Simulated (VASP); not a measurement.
# What goes wrong when LaSe is relaxed with a bad input, part 2 of 2

Some relaxations of LaSe get a fault in the input on purpose. Which of them show, and how? The starting structure is a measured crystal structure from the Crystallography Open Database. The first relaxation on each setting starts from this cell expanded by 3 % in volume.

VASP 6.6.1.

Results so far: reference 27.25 Å³ an atom.

### Step 5. Relaxation with a cutoff far too low (continued)

Level of this step: PBEsol; plane waves and PAW (La, Se) (VASP).

Parts of OUTCAR (step 5):

```text
  Total        0.0000821      0.0000821      0.0000821     -0.0000000     -0.0000000      0.0000000
  in kB        0.0028720      0.0028720      0.0028720     -0.0000000     -0.0000000      0.0000000
  external PRESSURE =       0.0028720 kB  Pullay stress =       0.0000000 kB

 POSITION                                       TOTAL-FORCE (eV/Angst)
 -----------------------------------------------------------------------------------
      0.00000      0.00000      0.00000        -0.000000     -0.000000      0.000000
      2.83921      2.83921      2.83921         0.000000      0.000000     -0.000000
 -----------------------------------------------------------------------------------
    total drift:                                0.000000     -0.000000      0.000000

  FREE ENERGIE OF THE ION-ELECTRON SYSTEM (eV)
  ---------------------------------------------------
  free  energy   TOTEN  =       -14.4117916545 eV

  energy  without entropy=      -14.4119801233  energy(sigma->0) =      -14.41185448

[... 2 parts as in an earlier step ...]

[... 2 further parts left out ...]
[key lines of the parts left out:]
E-fermi :   9.8960
```

With a cutoff far too low the cell ends at 22.887 Å³ an atom, -16.02 % from the reference.

### Step 6. Relaxation with too few electronic steps

A slip made on purpose: too few electronic steps. Against step 2 the input has NELM = 4 (also changed: NSW).

INCAR reads:

```
SYSTEM = LaSe
PREC = Accurate
ENCUT = 450
EDIFF = 1E-06
NELM = 4
ISMEAR = 1
SIGMA = 0.15
LREAL = .FALSE.
ALGO = Normal
GGA = PS
NBANDS = 14
LORBIT = 11
LWAVE = .FALSE.
LCHARG = .FALSE.
KPAR = 2
IBRION = 2
NSW = 30
ISIF = 3
EDIFFG = -0.004
```

POSCAR reads:

```
LaSe
1.0
    0.0000000000      3.0600019512      3.0600019512
    3.0600019512      0.0000000000      3.0600019512
    3.0600019512      3.0600019512      0.0000000000
La Se
1 1
Direct
    0.0000000000      0.0000000000      0.0000000000
    0.5000000000      0.5000000000      0.5000000000
```

KPOINTS reads:

```
Automatic mesh
0
Gamma
12 12 12
0 0 0
```

PAW data sets: La and Se (PBE family, release 64).

Started as:

```console
$ mpirun -np 2 vasp_std
```

Log:

```text
[... set-up lines as in an earlier step ...]
 entering main loop
       N       E                     dE             d eps       ncg     rms          rms(c)
[... 4 cycles as in an earlier step ...]
 -----------------------------------------------------------------------------
|                                                                             |
|           W    W    AA    RRRRR   N    N  II  N    N   GGGG   !!!           |
|           W    W   A  A   R    R  NN   N  II  NN   N  G    G  !!!           |
|           W    W  A    A  R    R  N N  N  II  N N  N  G       !!!           |
|           W WW W  AAAAAA  RRRRR   N  N N  II  N  N N  G  GGG   !            |
|           WW  WW  A    A  R   R   N   NN  II  N   NN  G    G                |
|           W    W  A    A  R    R  N    N  II  N    N   GGGG   !!!           |
|                                                                             |
|     The electronic self-consistency was not achieved in the given           |
|     number of steps (NELM). The forces and other quantities evaluated       |
[...]
|     The electronic self-consistency was not achieved in the given           |
[... from here on, the cycles between the ionic steps are left out ...]
   2 F= -.13194011E+02 E0= -.13205157E+02  d E =0.878508E-01
[...]
|     The electronic self-consistency was not achieved in the given           |
   3 F= -.48031636E+02 E0= -.48031463E+02  d E =-.347498E+02
   5 F= -.12572664E+02 E0= -.12572996E+02  d E =0.709198E+00
   7 F= -.12686614E+02 E0= -.12686776E+02  d E =0.595248E+00
   9 F= -.12737734E+02 E0= -.12737895E+02  d E =0.544128E+00
  11 F= -.13094957E+02 E0= -.13095078E+02  d E =-.357222E+00
  13 F= -.13197675E+02 E0= -.13197896E+02  d E =-.459940E+00
  15 F= -.13256291E+02 E0= -.13256480E+02  d E =-.518557E+00
  17 F= -.13256411E+02 E0= -.13256604E+02  d E =-.518676E+00
  19 F= -.13256446E+02 E0= -.13256639E+02  d E =-.349670E-04
  21 F= -.13256447E+02 E0= -.13256640E+02  d E =-.159731E-05
  23 F= -.13256453E+02 E0= -.13256646E+02  d E =-.771948E-05
  25 F= -.13256477E+02 E0= -.13256670E+02  d E =-.313726E-04
  27 F= -.13256559E+02 E0= -.13256752E+02  d E =-.113545E-03
  28 F= -.13256637E+02 E0= -.13256829E+02  d E =-.191565E-03
  29 F= -.13256684E+02 E0= -.13256875E+02  d E =-.238817E-03
[...]
reached required accuracy - stopping structural energy minimisation
```

Elapsed: 6.5 min, on 2 MPI ranks of Intel Xeon Platinum 8488C (Sapphire Rapids), shared host; peak memory 0.44 GiB.

Parts of OUTCAR (step 6):

```text
  Total        0.0040312      0.0040312      0.0040312     -0.0000000      0.0000000      0.0000000
  in kB        0.1185753      0.1185753      0.1185753     -0.0000000      0.0000000      0.0000000
  external PRESSURE =       0.1185753 kB  Pullay stress =       0.0000000 kB

 POSITION                                       TOTAL-FORCE (eV/Angst)
 -----------------------------------------------------------------------------------
      0.00000      0.00000      0.00000        -0.000000      0.000000     -0.000000
      3.00866      3.00866      3.00866         0.000000     -0.000000      0.000000
 -----------------------------------------------------------------------------------
    total drift:                               -0.000000      0.000000      0.000000

  FREE ENERGIE OF THE ION-ELECTRON SYSTEM (eV)
  ---------------------------------------------------
  free  energy   TOTEN  =       -13.2566843429 eV

  energy  without entropy=      -13.2572562968  energy(sigma->0) =      -13.25687499

[... 2 parts as in an earlier step ...]

[... 2 further parts left out ...]
[key lines of the parts left out:]
E-fermi :   8.0741
```

Logs of long relaxations may skip ionic steps without a mark.

The search for the minimum reports success, but an electronic loop had used up its NELM cycles before it reached EDIFF, so the run counts as unconverged.

### Step 7. All runs side by side

```csv
run,ended,volume (Å³/atom),change (%),pressure left (GPa),core minutes
reference,converged,27.252,-,-0.02,5.0
too few ionic steps,not converged,-,-,-,2.83
a functional's name that the tag doesn't take,stopped by VASP,-,-,-,0.0933
a cutoff far too low,converged,22.887,-16.02,0.0,0.4
too few electronic steps,not converged,-,-,-,13.0
```

Core minutes are wall time times ranks, summed over the relaxations behind a row (those for a bulk modulus apart), on shared hosts.

### Step 8. What came out

| Quantity | Value |
| --- | --- |
| volume of the reference | 27.25 Å³/atom |
| volume against the reference, a cutoff far too low | -16.02 % |
| run with too few ionic steps | not converged |
| run with a functional's name that the tag doesn't take | stopped by VASP |
| run with too few electronic steps | not converged |

**Reading.** VASP stopped by itself in the run with a functional's name that the tag doesn't take. The runs with too few ionic steps and too few electronic steps didn't converge. Finished, but with signs in the output that stand out against the reference: a cutoff far too low, with the volume changed by -16.0 % (signs: -39.2 GPa at the first ionic step (of the first relaxations, not shown; reference: -3.5 GPa) and an energy that rises by up to 18.6 eV an atom on the way). The reference was restarted once and the runs with a slip weren't, so their cells may not have settled fully. Further runs on this material are not shown.

[Lines on the potential files, build, host, timing and source positions are cut from VASP's logs without a mark.]

[Logs are printed without paths, hosts, clocks, repeated set-up lines and the standing remarks that a program may print on its own settings, such as how far it seeks lower states.]

[Hosts, paths, dates, database ids (printed as entryN), source tags and the programs' standing remarks are cut or masked in the printed files.]
